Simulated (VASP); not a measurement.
# Sn8Au7 (a cell with a defect) in VASP: a series of runs

One crystal, Sn8Au7 (a cell with a defect), is run at these levels: PBE; tasks: single point.

Program: VASP 6.6.1. These are calculated values, not measurements. Logs are shortened: lines on timing, memory, paths and dates and some standing lists are left out, and cuts for length are marked.

## Step 1: The crystal as given

The cell holds a defect, 15 atoms: a = 8.582 Å, b = 8.582 Å, c = 5.482 Å, α = 90.00°, β = 90.00°, γ = 60.00°.

## Step 2: Single point, PBE

File INCAR:

```
SYSTEM = Sn8Au7
PREC = Accurate
ENCUT = 520
EDIFF = 1E-6
ISMEAR = 0
SIGMA = 0.1
LREAL = Auto
LASPH = .TRUE.
NELM = 60
ALGO = Fast
ISIF = 2
LWAVE = .FALSE.
LCHARG = .FALSE.
GGA = PE
NBANDS = 108
```

File KPOINTS:

```
Automatic mesh
0
G
  2 2 3
  0 0 0
```

File POSCAR:

```
Sn8Au7
1.0
    4.2908423200      7.4319569100      0.0000000000
   -4.2908423200      7.4319569100      0.0000000000
    0.0000000000      0.0000000000      5.4824140000
Au Sn
7 8
Direct
   -0.0009832977      0.5008445112     -0.1534778293
    0.0101521162      0.9953246499      0.0048566197
    0.0117163144      0.9945823080      0.4952061264
    0.4933563462      0.5119783309      0.0048513301
    0.4926564621      0.5135407065      0.4952004719
    0.4934920121      0.9952697143      0.0048478645
    0.4927778761      0.9944243687      0.4951973711
    0.1408582114      0.2172965831      0.2542266965
    0.3483559124      0.3261369649      0.7411125829
    0.1407500252      0.6426803782      0.2542334453
    0.3323641353      0.8341889146      0.7580266649
    0.6656934156      0.1675194347      0.2443432765
    0.8242897362      0.3262201637      0.7412243949
    0.7154670041      0.6425792174      0.2542172116
    0.8244089891      0.8501943692      0.7411873675
```

Potentials or basis: VASP PAW PBE potentials, release 64 (Au, Sn_d).

The run is started by

```sh
$ cat potpaw_PBE.64/Au/POTCAR potpaw_PBE.64/Sn_d/POTCAR > POTCAR
$ mpirun -np 1 vasp_std > vasp.out
```

OUTCAR:

```text
SYSTEM = Sn8Au7
   PREC = Accurate
   ENCUT = 520
   EDIFF = 1E-6
   ISMEAR = 0
   LREAL = Auto
   LASPH = .TRUE.
   NELM = 60
   ISIF = 2
   GGA = PE

 ion  position               nearest neighbor table
   1  0.999  0.501  0.847-  13 2.66  15 2.66   9 2.66  14 3.07   8 3.07  10 3.07
   2  0.010  0.995  0.005-   3 2.69  11 2.75   3 2.79  15 2.86  13 2.86  12 2.88  10 2.98   8 2.98

   3  0.012  0.995  0.495-   2 2.69  11 2.78   2 2.79  13 2.82  15 2.82  12 2.92   8 2.96  10 2.96

   4  0.493  0.512  0.005-   5 2.69  11 2.75   5 2.79   9 2.86  13 2.86  12 2.88  10 2.98  14 2.98
[... 7 lines left out ...]
   8  0.141  0.217  0.254-   3 2.96   7 2.96   6 2.98   2 2.98   1 3.07   9 3.58  13 3.58  10 3.65
                            14 3.65   9 3.69  13 3.69
   9  0.348  0.326  0.741-   1 2.66   7 2.82   5 2.82   4 2.86   6 2.86   8 3.58  10 3.58  12 3.60
                            12 3.63   8 3.69  10 3.69
  10  0.141  0.643  0.254-   5 2.96   3 2.96   4 2.98   2 2.98   1 3.07  15 3.58   9 3.58   8 3.65
                            14 3.65  15 3.69   9 3.69
  11  0.332  0.834  0.758-   6 2.75   4 2.75   2 2.75   3 2.78   5 2.78   7 2.78
  12  0.666  0.168  0.244-   6 2.88   2 2.88   4 2.88   7 2.92   5 2.92   3 2.92   9 3.60  15 3.60
                            13 3.60  13 3.63  15 3.63   9 3.63
  13  0.824  0.326  0.741-   1 2.66   5 2.82   3 2.82   2 2.86   4 2.86  14 3.58   8 3.58  12 3.60
                            12 3.63  14 3.69   8 3.69
  14  0.715  0.643  0.254-   7 2.96   5 2.96   6 2.98   4 2.98   1 3.07  13 3.58  15 3.58  10 3.65
                             8 3.65  13 3.69  15 3.69
  15  0.824  0.850  0.741-   1 2.66   7 2.82   3 2.82   2 2.86   6 2.86  10 3.58  14 3.58  12 3.60
                            12 3.63  10 3.69  14 3.69

  LATTYP: Found a hexagonal cell.
 ALAT       =     8.5816846439
 C/A-ratio  =     0.6388505553

  Lattice vectors:

 A1 = (   4.2908423200,  -7.4319569100,   0.0000000000)
 A2 = (   4.2908423200,   7.4319569100,   0.0000000000)
 A3 = (   0.0000000000,   0.0000000000,   5.4824140000)

Analysis of symmetry for initial positions (statically):
=====================================================================
 Subroutine PRICEL returns:
 Original cell was already a primitive cell.

 Routine SETGRP: Setting up the symmetry group for a
 hexagonal supercell.

 Subroutine GETGRP returns: Found  1 space group operations
 (whereof  1 operations were pure point group operations)
 out of a pool of 24 trial point group operations.

The static configuration has the point symmetry C_1 .

Analysis of symmetry for dynamics (positions and initial velocities):
=====================================================================
 Subroutine PRICEL returns:
 Original cell was already a primitive cell.

 Routine SETGRP: Setting up the symmetry group for a
 hexagonal supercell.

 Subroutine GETGRP returns: Found  1 space group operations
 (whereof  1 operations were pure point group operations)
 out of a pool of 24 trial point group operations.

The dynamic configuration has the point symmetry C_1 .

 Subroutine INISYM returns: Found  1 space group operations
 (whereof  1 operations are pure point group operations),
 and found     1 'primitive' translations

----------------------------------------------------------------------------------------

                                     Primitive cell

  volume of cell :     349.6613

  direct lattice vectors                    reciprocal lattice vectors
     4.290842320  7.431956910  0.000000000     0.116527237  0.067277032  0.000000000
    -4.290842320  7.431956910  0.000000000    -0.116527237  0.067277032  0.000000000
     0.000000000  0.000000000  5.482414000     0.000000000  0.000000000  0.182401402

  length of vectors
     8.581684644  8.581684644  5.482414000     0.134554063  0.134554063  0.182401402

  position of ions in fractional coordinates (direct lattice)
     0.999016702  0.500844511  0.846522171
     0.010152116  0.995324650  0.004856620
     0.011716314  0.994582308  0.495206126
     0.493356346  0.511978331  0.004851330
     0.492656462  0.513540707  0.495200472
     0.493492012  0.995269714  0.004847865
     0.492777876  0.994424369  0.495197371
     0.140858211  0.217296583  0.254226696
     0.348355912  0.326136965  0.741112583
     0.140750025  0.642680378  0.254233445
     0.332364135  0.834188915  0.758026665
     0.665693416  0.167519435  0.244343276
[... 39 lines left out ...]

  Shift w.r.t. Gamma in fractional coordinates (k-lattice)
     0.000000000  0.000000000  0.000000000

 Subroutine IBZKPT returns following result:
 ===========================================

 Found      8 irreducible k-points:

 Following reciprocal coordinates:
            Coordinates               Weight
  0.000000  0.000000  0.000000      1.000000
  0.500000 -0.000000  0.000000      1.000000
  0.500000  0.500000  0.000000      1.000000
 -0.000000  0.500000  0.000000      1.000000
  0.000000  0.000000  0.333333      2.000000
  0.500000 -0.000000  0.333333      2.000000
  0.500000  0.500000  0.333333      2.000000
 -0.000000  0.500000  0.333333      2.000000
   k-points           NKPTS =      8   k-points in BZ     NKDIM =      8   number of bands    NBANDS=    108
   number of dos      NEDOS =    301   number of ions     NIONS =     15
   total plane-waves  NPLWV = 172032
   dimension x,y,z NGX =    64 NGY =   64 NGZ =   42
   dimension x,y,z NGXF=   128 NGYF=  128 NGZF=   84
   ions per type =               7   8
   NGX,Y,Z   is equivalent  to a cutoff of  12.40, 12.40, 12.74 a.u.
   NGXF,Y,Z  is equivalent  to a cutoff of  24.80, 24.80, 25.47 a.u.
 SYSTEM =  Sn8Au7
   PREC   = accura    normal or accurate (medium, high low for compatibility)
   ISTART =      0    job   : 0-new  1-cont  2-samecut
   ICHARG =      2    charge: 1-file 2-atom 10-const
   ISPIN  =      1    spin polarized calculation?
   LNONCOLLINEAR =      F non collinear calculations
   LSORBIT =      F    spin-orbit coupling
   LASPH  =      T    aspherical Exc in radial PAW
   ENCUT  =  520.0 eV  38.22 Ry    6.18 a.u.  15.96 15.96 10.19*2*pi/ulx,y,z
   NELM   =     60;   NELMIN=  2; NELMDL= -5     # of ELM steps
   EDIFF  = 0.1E-05   stopping-criterion for ELM
   LREAL  =      T    real-space projection
   EDIFFG = 0.1E-04   stopping-criterion for IOM
   NSW    =      0    number of steps for IOM
   IBRION =     -1    ionic relax: 0-MD 1-quasi-New 2-CG
   NFREE  =      0    steps in history (QN), initial steepest desc. (CG)
   ISIF   =      2    stress and relaxation
   ISYM   =      2    0-nonsym 1-usesym 2-fastsym
   POTIM  = 0.5000    time-step for ionic-motion
   TEBEG  =    0.0;   TEEND  =   0.0 temperature during run
   PSTRESS=    0.0 pullay stress
   NELECT =     189.0000    total number of electrons
   NUPDOWN=      -1.0000    fix difference up-down
   EMIN   =  10.00;   EMAX   =-10.00  energy-range for DOS
   EFERMI =   0.00;   METHOD = LEGACY
   ISMEAR =     0;   SIGMA  =   0.10  broadening in eV -4-tet -1-fermi 0-gaus
   EFERMI_NEDOS =   21; number of points for ismear=-14 and -15
   IALGO  =     68    algorithm
   IMIX   =      4    mixing-type and parameters
     AMIX     =   0.40;   BMIX     =  1.00
     AMIX_MAG =   1.60;   BMIX_MAG =  1.00
  volume/ion in A,a.u.               =      23.31       157.31
  Fermi-wavevector in a.u.,A,eV,Ry     =   1.333561  2.520065 24.196399  1.778385
  Thomas-Fermi vector in A             =   2.462410
   LORBIT       =      0    0 simple, 1 ext, 2 COOP (PROOUT), +10 PAW based schemes
   GGA     = PE    functional components
   LHFCALC =     F    Hartree Fock is set to
   AEXX    =    0.0000 exact exchange contribution
   IVDW    =     0    specifies the selected vdW correction
   LEPSILON=     F    determine dielectric tensor
   LRPA    =     F    only Hartree local field effects (RPA)
 non-spin polarized calculation
 RMM-DIIS sequential band-by-band and
 Gauss-broadening in eV      SIGMA  =   0.10
  energy-cutoff  :      520.00
  volume of cell :      349.66
 maximum number of plane-waves:      9432
 NGX is ok and might be reduce to    64
   NGX = 31   NGY = 31   NGZ = 21

 number of electron     189.0000030 magnetization

 Free energy of the ion-electron system (eV)
  ---------------------------------------------------
  ext. energy  EPLUGINS =         0.00000000
  ---------------------------------------------------
  free energy    TOTEN  =       -55.08051887 eV

  energy without entropy =      -55.05007064  energy(sigma->0) =      -55.06529475

 E-fermi :   8.1839     XC(G=0): -10.8889

 val. band max:        8.1815320032   @ k =   0.5000  -0.0000   0.3333
 cond. band min:       8.5182631301   @ k =   0.5000  -0.0000   0.3333
 fundamental gap:      0.3367311269
 Fermi energy:         8.1839139659

 k-point     1 :       0.0000    0.0000    0.0000
  band No.  band energies     occupation
      1     -13.4585      2.00000
      2     -13.4585      2.00000
      3     -13.4390      2.00000
      4     -13.4390      2.00000
      5     -13.4375      2.00000
      6     -13.4051      2.00000
[... 861 lines left out ...]
    105      11.3183      0.00000
    106      11.4533      0.00000
 [bands above 106 left out]

------------------------ aborting loop because EDIFF is reached ----------------------------------------

  FORCE on cell =-STRESS in cart. coord.  units (eV):
  Direction    XX          YY          ZZ          XY          YZ          ZX
  --------------------------------------------------------------------------------------
  -------------------------------------------------------------------------------------
  Total        9.8500059      9.8527956      8.6028249      0.0027501     -0.0019691      0.0103285
  in kB       45.1335518     45.1463342     39.4188638      0.0126010     -0.0090227      0.0473262
  external PRESSURE =      43.2329166 kB  Pullay stress =       0.0000000 kB

 VOLUME and BASIS-vectors are now :
 -----------------------------------------------------------------------------
  energy-cutoff  :      520.00
  volume of cell :      349.66
      direct lattice vectors                 reciprocal lattice vectors
     4.290842320  7.431956910  0.000000000     0.116527237  0.067277032  0.000000000
    -4.290842320  7.431956910  0.000000000    -0.116527237  0.067277032  0.000000000
     0.000000000  0.000000000  5.482414000     0.000000000  0.000000000  0.182401402

 POSITION                                       TOTAL-FORCE (eV/Angst)
 -----------------------------------------------------------------------------------
      2.13758     11.14690      4.64098        -0.000606     -0.000351      0.899168
     -4.22722      7.47266      0.02663        -0.033606     -0.019747     -0.061374
     -4.21732      7.47877      2.71493         0.001977      0.000022     -0.064127
     -0.07990      7.47160      0.02660         0.034496     -0.019375     -0.061397
     -0.08961      7.47801      2.71489        -0.001442      0.000149     -0.063565
     -2.15305     11.06441      0.02658         0.001243      0.038489     -0.061417
     -2.15249     11.05282      2.71488        -0.000098     -0.002829     -0.063537
     -0.32799      2.66179      1.39378         0.056097     -0.027873     -0.009681
      0.09534      5.01280      4.06309        -0.064296     -0.036078     -0.140566
     -2.15370      5.82242      1.39381         0.003345      0.065604     -0.004854
     -2.15325      8.66977      4.15582        -0.000756      0.003227      0.027105
      2.13759      6.19240      1.33959         0.001007     -0.001829     -0.112434
      2.13714      8.55054      4.06370         0.004123      0.071224     -0.134319
      0.31275     10.09294      1.39372        -0.060909     -0.038662     -0.010249
     -0.11064     12.44558      4.06350         0.059425     -0.031971     -0.138753
 -----------------------------------------------------------------------------------
    total drift:                               -0.004269      0.009031      0.002704

  FREE ENERGIE OF THE ION-ELECTRON SYSTEM (eV)
  ---------------------------------------------------
  free  energy   TOTEN  =       -55.0805188674 eV

  energy  without entropy=      -55.0500706415  energy(sigma->0) =      -55.06529475
```

Wall time 6.2 min (1 thread of Intel Xeon Platinum 8488C (Sapphire Rapids), shared host); peak memory 0.5 GiB.

Results:

- Free energy: -55.0805 eV
- Pressure: 4.3 GPa
- Largest force: 0.899 eV/Å
- Band gap on the k mesh: none (metal or under the smearing width)

Forces on the atoms (eV/Å):
```
Au  -0.001  0.000  0.899
Au  -0.034 -0.020 -0.061
Au   0.002  0.000 -0.064
Au   0.034 -0.019 -0.061
Au  -0.001  0.000 -0.064
Au   0.001  0.038 -0.061
Au   0.000 -0.003 -0.064
Sn   0.056 -0.028 -0.010
Sn  -0.064 -0.036 -0.141
Sn   0.003  0.066 -0.005
Sn  -0.001  0.003  0.027
Sn   0.001 -0.002 -0.112
Sn   0.004  0.071 -0.134
Sn  -0.061 -0.039 -0.010
Sn   0.059 -0.032 -0.139
```

Stress tensor (GPa, compression positive):
```
4.51 0.00 0.00
0.00 4.51 0.00
0.00 0.00 3.94
```

Levels at points of the mesh, in eV from the Fermi level:
| k point | band 91 | band 92 | band 93 | band 94 | band 95 | band 96 | band 97 | band 98 | band 99 | band 100 |
| --- | --- | --- | --- | --- | --- | --- | --- | --- | --- | --- |
| (0.00, 0.00, 0.00) | -1.37 | -1.37 | -1.21 | -0.93 | -0.93 | -0.54 | 0.77 | 0.96 | 0.96 | 1.55 |
| (0.50, 0.00, 0.00) | -1.08 | -0.57 | -0.56 | -0.51 | -0.14 | 0.41 | 0.87 | 0.96 | 1.25 | 1.56 |
| (0.50, 0.50, 0.00) | -1.08 | -0.57 | -0.56 | -0.51 | -0.14 | 0.41 | 0.87 | 0.96 | 1.25 | 1.56 |
| (0.00, 0.50, 0.00) | -1.08 | -0.57 | -0.56 | -0.51 | -0.14 | 0.41 | 0.87 | 0.96 | 1.25 | 1.56 |

Caveat: the k mesh is coarse (spacing up to 0.42 Å⁻¹), so the values aren't converged.

## Step 3: Single point, PBE

File INCAR:

```
SYSTEM = Sn8Au7
PREC = Accurate ; ENCUT = 520
EDIFF = 1E-7 ; ISMEAR = 0
SIGMA = 0.1 ; LREAL = Auto
LASPH = .TRUE. ; NELM = 80
ALGO = Fast ; ISIF = 2
LWAVE = .FALSE. ; LCHARG = .FALSE.
GGA = PE ; NBANDS = 108
```

File KPOINTS:

```
regular mesh
0
G
  2 2 3
  0 0 0
```

File POSCAR:

```
Sn8Au7
1.0
    4.2908423200      7.4319569100      0.0000000000
   -4.2908423200      7.4319569100      0.0000000000
    0.0000000000      0.0000000000      5.4824140000
Au Sn
7 8
Direct
   -0.0009746172      0.5007853729     -0.2498486980
    0.0121883260      0.9942679937      0.0056020943
    0.0122570076      0.9942539410      0.4947282347
    0.4923494754      0.5139443030      0.0055940686
    0.4924022957      0.5140180981      0.4947198442
    0.4925053511      0.9941902977      0.0055893262
    0.4925176072      0.9941009421      0.4947152842
    0.1387354590      0.2215080182      0.2501113561
    0.3541702696      0.3231754229      0.7500181489
    0.1386243542      0.6404957443      0.2501166457
    0.3323740005      0.8341323592      0.7502155073
    0.6657038453      0.1674620456      0.2502286402
    0.8214005236      0.3232691917      0.7501368923
    0.7197494523      0.6403818190      0.2501016888
    0.8215248704      0.8559311685      0.7500991352
```

Potentials or basis: VASP PAW PBE potentials, release 64 (Au, Sn_d).

The run is started by

```sh
$ cat potpaw_PBE.64/Au/POTCAR potpaw_PBE.64/Sn_d/POTCAR > POTCAR
$ mpirun -np 1 vasp_std > vasp.out
```

Run time: 6.4 min. Hardware: 1 thread of Intel Xeon Platinum 8488C (Sapphire Rapids), shared host; peak memory 0.51 GiB.

Results (log left out):

```
Free energy            : -54.7572 eV
Pressure               : 4.6 GPa
Largest force          : 0.033 eV/Å
Band gap on the k mesh : none (metal or under the smearing width)
```

Forces on the atoms (eV/Å):
```
Au   0.002  0.001  0.001
Au   0.001  0.001  0.010
Au   0.001  0.001 -0.010
Au   0.004  0.001  0.009
Au   0.003  0.000 -0.009
Au   0.003  0.003  0.009
Au   0.003  0.003 -0.010
Sn   0.019 -0.009  0.000
Sn   0.026  0.012  0.001
Sn  -0.001  0.018 -0.002
Sn  -0.005  0.000  0.000
Sn  -0.006 -0.001 -0.001
Sn   0.000 -0.029  0.000
Sn  -0.023 -0.020  0.000
Sn  -0.027  0.019  0.003
```

Stress tensor (GPa, compression positive):
```
 4.78 -0.01  0.00
-0.01  4.79  0.00
 0.00  0.00  4.09
```

Levels at points of the mesh, in eV from the Fermi level:
| k point | band 93 | band 94 | band 95 | band 96 | band 97 | band 98 |
| --- | --- | --- | --- | --- | --- | --- |
| (0.00, 0.00, 0.00) | -1.13 | -0.84 | -0.84 | -0.53 | 0.77 | 0.93 |
| (0.50, 0.00, 0.00) | -0.49 | -0.33 | -0.12 | 0.22 | 0.62 | 0.85 |
| (0.50, 0.50, 0.00) | -0.49 | -0.33 | -0.12 | 0.22 | 0.62 | 0.85 |
| (0.00, 0.50, 0.00) | -0.49 | -0.33 | -0.12 | 0.22 | 0.62 | 0.85 |

Caveat: the k mesh is coarse (spacing up to 0.42 Å⁻¹), so the values aren't converged. The run has no spin-orbit coupling, so splittings on Au are missing.

(Continued in part 2 of 2.)
